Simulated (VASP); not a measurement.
# Li3Mg (I4/mmm) in VASP: single point with r2SCAN

Aim: the single point of Li3Mg with r2SCAN.

Everything below comes from runs of VASP 6.6.1. Logs are shortened: lines on timing, memory, paths and dates and some standing lists are left out, and cuts for length are marked.

## (1) The cell of the first run

Symmetry: I4/mmm, No. 139, tetragonal system. The conventional cell has a = 4.316 Å, b = 4.316 Å, c = 8.556 Å, α = 90.00°, β = 90.00°, γ = 90.00°. Li (site symmetry 4/mmm) has 8 Li at 3.04 Å and 4 Mg at 3.05 Å within 4.0 Å. Li (site symmetry -4m2) has 8 Li at 3.04 to 3.05 Å and 4 Mg at 3.04 Å within 4.0 Å. Mg (site symmetry 4/mmm) has 12 Li at 3.04 to 3.05 Å within 4.0 Å.

## (2) Single point, r2SCAN

The input, POSCAR:

```
Li3Mg
1.0
   -2.1579300000      2.1579300000      4.2782000000
    2.1579300000     -2.1579300000      4.2782000000
    2.1579300000      2.1579300000     -4.2782000000
Li Mg
3 1
Direct
    0.5000000000      0.5000000000      0.0000000000
    0.2500000000      0.7500000000      0.5000000000
    0.7500000000      0.2500000000      0.5000000000
    0.0000000000      0.0000000000      0.0000000000
```

The input, INCAR.step1:

```
ALGO = Normal
EDIFF = 1E-4
ENCUT = 520
GGA = PE
ISMEAR = -1
LASPH = T
LCHARG = F
LREAL = F
LWAVE = T
NBANDS = 14
NELM = 100
PREC = Accurate
SIGMA = 0.15
```

The input, INCAR.step2:

```
ALGO = Normal
EDIFF = 1E-6
ENCUT = 520
ISIF = 2
ISMEAR = -1
ISTART = 1
LASPH = T
LCHARG = T
LELF = T
LMIXTAU = T
LREAL = F
LVHAR = T
LWAVE = F
METAGGA = R2SCAN
NBANDS = 14
NELM = 100
PREC = Accurate
SIGMA = 0.15
```

The input, KPOINTS:

```
k-points
0
Gamma
  8 8 8
```

Potentials or basis: VASP PAW PBE potentials, release 64 (Li_sv, Mg).

On the command line:

```console
$ cat potpaw_PBE.64/Li_sv/POTCAR potpaw_PBE.64/Mg/POTCAR > POTCAR
$ cp INCAR.step1 INCAR
$ mpirun -np 1 vasp_std > vasp.out
$ cp INCAR.step2 INCAR
$ mpirun -np 1 vasp_std > vasp.out
```

OUTCAR:

```text
EDIFF = 1E-6
   ENCUT = 520
   ISIF = 2
   ISMEAR = -1
   ISTART = 1
   LASPH = T
   LREAL = F
   METAGGA = R2SCAN
   NELM = 100
   PREC = Accurate

 ion  position               nearest neighbor table
   1  0.500  0.500  0.000-   4 3.05   4 3.05   4 3.05   4 3.05
   2  0.250  0.750  0.500-   4 3.04   4 3.04   4 3.04   4 3.04
   3  0.750  0.250  0.500-   4 3.04   4 3.04   4 3.04   4 3.04
   4  0.000  0.000  0.000-   3 3.04   2 3.04   3 3.04   2 3.04   2 3.04   3 3.04   2 3.04   3 3.04
                             1 3.05   1 3.05   1 3.05   1 3.05

  LATTYP: Found a body centered tetragonal cell.
 ALAT       =     4.3158600000
 C/A-ratio  =     1.9825480901

  Lattice vectors:

 A1 = (  -2.1579300000,   2.1579300000,   4.2782000000)
 A2 = (   2.1579300000,  -2.1579300000,   4.2782000000)
 A3 = (   2.1579300000,   2.1579300000,  -4.2782000000)

Analysis of symmetry for initial positions (statically):
=====================================================================
 Subroutine PRICEL returns:
 Original cell was already a primitive cell.

 Routine SETGRP: Setting up the symmetry group for a
 body centered tetragonal supercell.

 Subroutine GETGRP returns: Found 16 space group operations
 (whereof 16 operations were pure point group operations)
 out of a pool of 16 trial point group operations.

The static configuration has the point symmetry D_4h.

Analysis of symmetry for dynamics (positions and initial velocities):
=====================================================================
 Subroutine PRICEL returns:
 Original cell was already a primitive cell.

 Routine SETGRP: Setting up the symmetry group for a
 body centered tetragonal supercell.

 Subroutine GETGRP returns: Found 16 space group operations
 (whereof 16 operations were pure point group operations)
 out of a pool of 16 trial point group operations.

The dynamic configuration has the point symmetry D_4h.

 Subroutine INISYM returns: Found 16 space group operations
 (whereof 16 operations are pure point group operations),
 and found     1 'primitive' translations

----------------------------------------------------------------------------------------

                                     Primitive cell

  volume of cell :      79.6885

  direct lattice vectors                    reciprocal lattice vectors
    -2.157930000  2.157930000  4.278200000     0.000000000  0.231703531  0.116871582
     2.157930000 -2.157930000  4.278200000     0.231703531  0.000000000  0.116871582
     2.157930000  2.157930000 -4.278200000     0.231703531  0.231703531  0.000000000

  length of vectors
     5.255123120  5.255123120  5.255123120     0.259510101  0.259510101  0.327678276

  position of ions in fractional coordinates (direct lattice)
     0.500000000  0.500000000  0.000000000
     0.250000000  0.750000000  0.500000000
     0.750000000  0.250000000  0.500000000
     0.000000000  0.000000000  0.000000000

  ion indices of the primitive-cell ions
   primitive index   ion index
                 1           1
                 2           2
                 3           3
                 4           4

----------------------------------------------------------------------------------------

 KPOINTS: k-points

Automatic generation of k-mesh.
 Grid dimensions read from file:
 generate k-points for:    8    8    8

 Generating k-lattice:

  Cartesian coordinates                     Fractional coordinates (reciprocal lattice)
     0.000000000  0.028962941  0.014608948     0.125000000 -0.000000000  0.000000000
     0.028962941  0.000000000  0.014608948    -0.000000000  0.125000000  0.000000000
     0.028962941  0.028962941  0.000000000     0.000000000  0.000000000  0.125000000

  Length of vectors
     0.032438763  0.032438763  0.040959784

  Shift w.r.t. Gamma in fractional coordinates (k-lattice)
     0.000000000  0.000000000  0.000000000

 Subroutine IBZKPT returns following result:
 ===========================================

 Found     59 irreducible k-points:

 Following reciprocal coordinates:
            Coordinates               Weight
  0.000000  0.000000  0.000000      1.000000
  0.125000  0.000000  0.000000      8.000000
  0.250000  0.000000  0.000000      8.000000
  0.375000  0.000000  0.000000      8.000000
  0.500000  0.000000  0.000000      4.000000
  0.125000  0.125000  0.000000      8.000000
[... 16 lines left out ...]
  0.250000  0.125000  0.125000     16.000000
  0.375000  0.125000  0.125000      8.000000
 [... further k-points ...]
   k-points           NKPTS =     59   k-points in BZ     NKDIM =     59   number of bands    NBANDS=     14
   number of dos      NEDOS =    301   number of ions     NIONS =      4
   total plane-waves  NPLWV =  64000
   dimension x,y,z NGX =    40 NGY =   40 NGZ =   40
   dimension x,y,z NGXF=    80 NGYF=   80 NGZF=   80
   ions per type =               3   1
   NGX,Y,Z   is equivalent  to a cutoff of  12.65, 12.65, 12.65 a.u.
   NGXF,Y,Z  is equivalent  to a cutoff of  25.31, 25.31, 25.31 a.u.
 SYSTEM =  unknown system
   PREC   = accura    normal or accurate (medium, high low for compatibility)
   ISTART =      1    job   : 0-new  1-cont  2-samecut
   ICHARG =      0    charge: 1-file 2-atom 10-const
   ISPIN  =      1    spin polarized calculation?
   LNONCOLLINEAR =      F non collinear calculations
   LSORBIT =      F    spin-orbit coupling
   LASPH  =      T    aspherical Exc in radial PAW
   ENCUT  =  520.0 eV  38.22 Ry    6.18 a.u.   9.77  9.77  9.77*2*pi/ulx,y,z
   NELM   =    100;   NELMIN=  2; NELMDL=  0     # of ELM steps
   EDIFF  = 0.1E-05   stopping-criterion for ELM
   LREAL  =      F    real-space projection
   EDIFFG = 0.1E-04   stopping-criterion for IOM
   NSW    =      0    number of steps for IOM
   IBRION =     -1    ionic relax: 0-MD 1-quasi-New 2-CG
   NFREE  =      0    steps in history (QN), initial steepest desc. (CG)
   ISIF   =      2    stress and relaxation
   ISYM   =      2    0-nonsym 1-usesym 2-fastsym
   POTIM  = 0.5000    time-step for ionic-motion
   TEBEG  =    0.0;   TEEND  =   0.0 temperature during run
   PSTRESS=    0.0 pullay stress
   NELECT =      11.0000    total number of electrons
   NUPDOWN=      -1.0000    fix difference up-down
   EMIN   =  10.00;   EMAX   =-10.00  energy-range for DOS
   EFERMI =   0.00;   METHOD = LEGACY
   ISMEAR =    -1;   SIGMA  =   0.15  broadening in eV -4-tet -1-fermi 0-gaus
   EFERMI_NEDOS =   21; number of points for ismear=-14 and -15
   IALGO  =     38    algorithm
   IMIX   =      4    mixing-type and parameters
     AMIX     =   0.40;   BMIX     =  1.00
     AMIX_MAG =   1.60;   BMIX_MAG =  1.00
  volume/ion in A,a.u.               =      19.92       134.44
  Fermi-wavevector in a.u.,A,eV,Ry     =   0.846072  1.598844  9.739556  0.715837
  Thomas-Fermi vector in A             =   1.961361
   LORBIT       =      0    0 simple, 1 ext, 2 COOP (PROOUT), +10 PAW based schemes
   METAGGA = R2SCAN    functional components
   LHFCALC =     F    Hartree Fock is set to
   AEXX    =    0.0000 exact exchange contribution
   IVDW    =     0    specifies the selected vdW correction
   LEPSILON=     F    determine dielectric tensor
   LRPA    =     F    only Hartree local field effects (RPA)
 non-spin polarized calculation
  energy-cutoff  :      520.00
  volume of cell :       79.69
 maximum number of plane-waves:      2168
   NGX = 19   NGY = 19   NGZ = 19

 number of electron      10.9999992 magnetization

 Free energy of the ion-electron system (eV)
  ---------------------------------------------------
  ext. energy  EPLUGINS =         0.00000000
  ---------------------------------------------------
  free energy    TOTEN  =       -11.45940987 eV

  energy without entropy =      -11.34280280  energy(sigma->0) =      -11.40110633

 E-fermi :   1.2198     XC(G=0):  -8.0649

 val. band max:        1.1917166645   @ k =   0.2500   0.2500   0.0000
 cond. band min:       1.2334045389   @ k =  -0.2500   0.2500   0.1250
 fundamental gap:      0.0416878744
 Fermi energy:         1.2198136130

 k-point     1 :       0.0000    0.0000    0.0000
  band No.  band energies     occupation
      1     -46.6296      2.00000
      2     -46.5667      2.00000
      3     -46.5547      2.00000
      4      -3.8109      2.00000
      5       2.5839      0.00022
      6       4.5375      0.00000
      7       4.5375      0.00000
      8       4.6405      0.00000
      9       4.6406      0.00000
     10       5.0101      0.00000
     11       5.3749      0.00000
     12       5.7260      0.00000
     13       8.9586      0.00000
     14      10.3850      0.00000

 k-point     2 :       0.1250    0.0000    0.0000
  band No.  band energies     occupation
      1     -46.6294      2.00000
      2     -46.5664      2.00000
      3     -46.5553      2.00000
      4      -3.6742      2.00000
      5       2.4242      0.00065
      6       3.0142      0.00001
      7       3.8789      0.00000
      8       4.2201      0.00000
      9       5.2827      0.00000
     10       5.7117      0.00000
     11       6.2366      0.00000
     12       6.7775      0.00000
     13       8.8439      0.00000
     14       9.2977      0.00000
[... 343 lines left out ...]
      1     -46.6283      2.00000
      2     -46.5630      2.00000
      3     -46.5596      2.00000
      4      -2.1667      2.00000
      5       0.1952      1.99784
      6       1.5773      0.16894
      7       2.1615      0.00375
      8       3.6898      0.00000
      9       4.3642      0.00000
     10       5.4951      0.00000
     11       8.5365      0.00000
     12       9.3464      0.00000
     13      10.3846      0.00000
     14      11.8163      0.00000

 k-point    24 :       0.3750    0.1250    0.1250
  band No.  band energies     occupation
      1     -46.6281      2.00000
      2     -46.5615      2.00000
      3     -46.5613      2.00000
      4      -1.5513      2.00000
      5      -0.6683      1.99999
      6       1.7666      0.05089
      7       1.8517      0.02918
      8       3.5226      0.00000
      9       4.2282      0.00000
     10       6.8928      0.00000
     11       6.9635      0.00000
     12       9.9566      0.00000
     13      10.5986      0.00000
     14      11.6442      0.00000

 [... further k-points ...]

------------------------ aborting loop because EDIFF is reached ----------------------------------------

  FORCE on cell =-STRESS in cart. coord.  units (eV):
  Direction    XX          YY          ZZ          XY          YZ          ZX
  --------------------------------------------------------------------------------------
  -------------------------------------------------------------------------------------
  Total        0.1331980      0.1331980      0.1341182      0.0000000      0.0000000     -0.0000000
  in kB        2.6780117      2.6780117      2.6965126      0.0000000      0.0000000     -0.0000000
  external PRESSURE =       2.6841787 kB  Pullay stress =       0.0000000 kB

 VOLUME and BASIS-vectors are now :
 -----------------------------------------------------------------------------
  energy-cutoff  :      520.00
  volume of cell :       79.69
      direct lattice vectors                 reciprocal lattice vectors
    -2.157930000  2.157930000  4.278200000     0.000000000  0.231703531  0.116871582
     2.157930000 -2.157930000  4.278200000     0.231703531  0.000000000  0.116871582
     2.157930000  2.157930000 -4.278200000     0.231703531  0.231703531  0.000000000

 POSITION                                       TOTAL-FORCE (eV/Angst)
 -----------------------------------------------------------------------------------
      0.00000      0.00000      4.27820         0.000000      0.000000      0.000000
      2.15793      0.00000      2.13910        -0.000000      0.000000     -0.000000
      0.00000      2.15793      2.13910         0.000000     -0.000000      0.000000
      0.00000      0.00000      0.00000         0.000000      0.000000      0.000000
 -----------------------------------------------------------------------------------
    total drift:                               -0.000000     -0.000000      0.000000

  FREE ENERGIE OF THE ION-ELECTRON SYSTEM (eV)
  ---------------------------------------------------
  free  energy   TOTEN  =       -11.4594098652 eV

  energy  without entropy=      -11.3428027956  energy(sigma->0) =      -11.40110633
```

It took 8.5 min on 1 thread of Intel Xeon Platinum 8259CL at 2.50GHz (Skylake/Cascade Lake), shared host; peak memory 0.29 GiB.

Results:

```yaml
Free_energy: -11.4594 eV
Band_gap_on_the_k_mesh: zero (an odd number of electrons rules out a gap without spin polarisation)
```

Caveat: the cutoff is under 1.25 times the usual one of these potentials, so pressure, stress and relaxed cells hold a basis-set (Pulay) error; the PAW data sets were made with another functional, which shifts forces and pressure a little.

The gap in the log of VASP goes by the Fermi energy; the results here count the filled bands.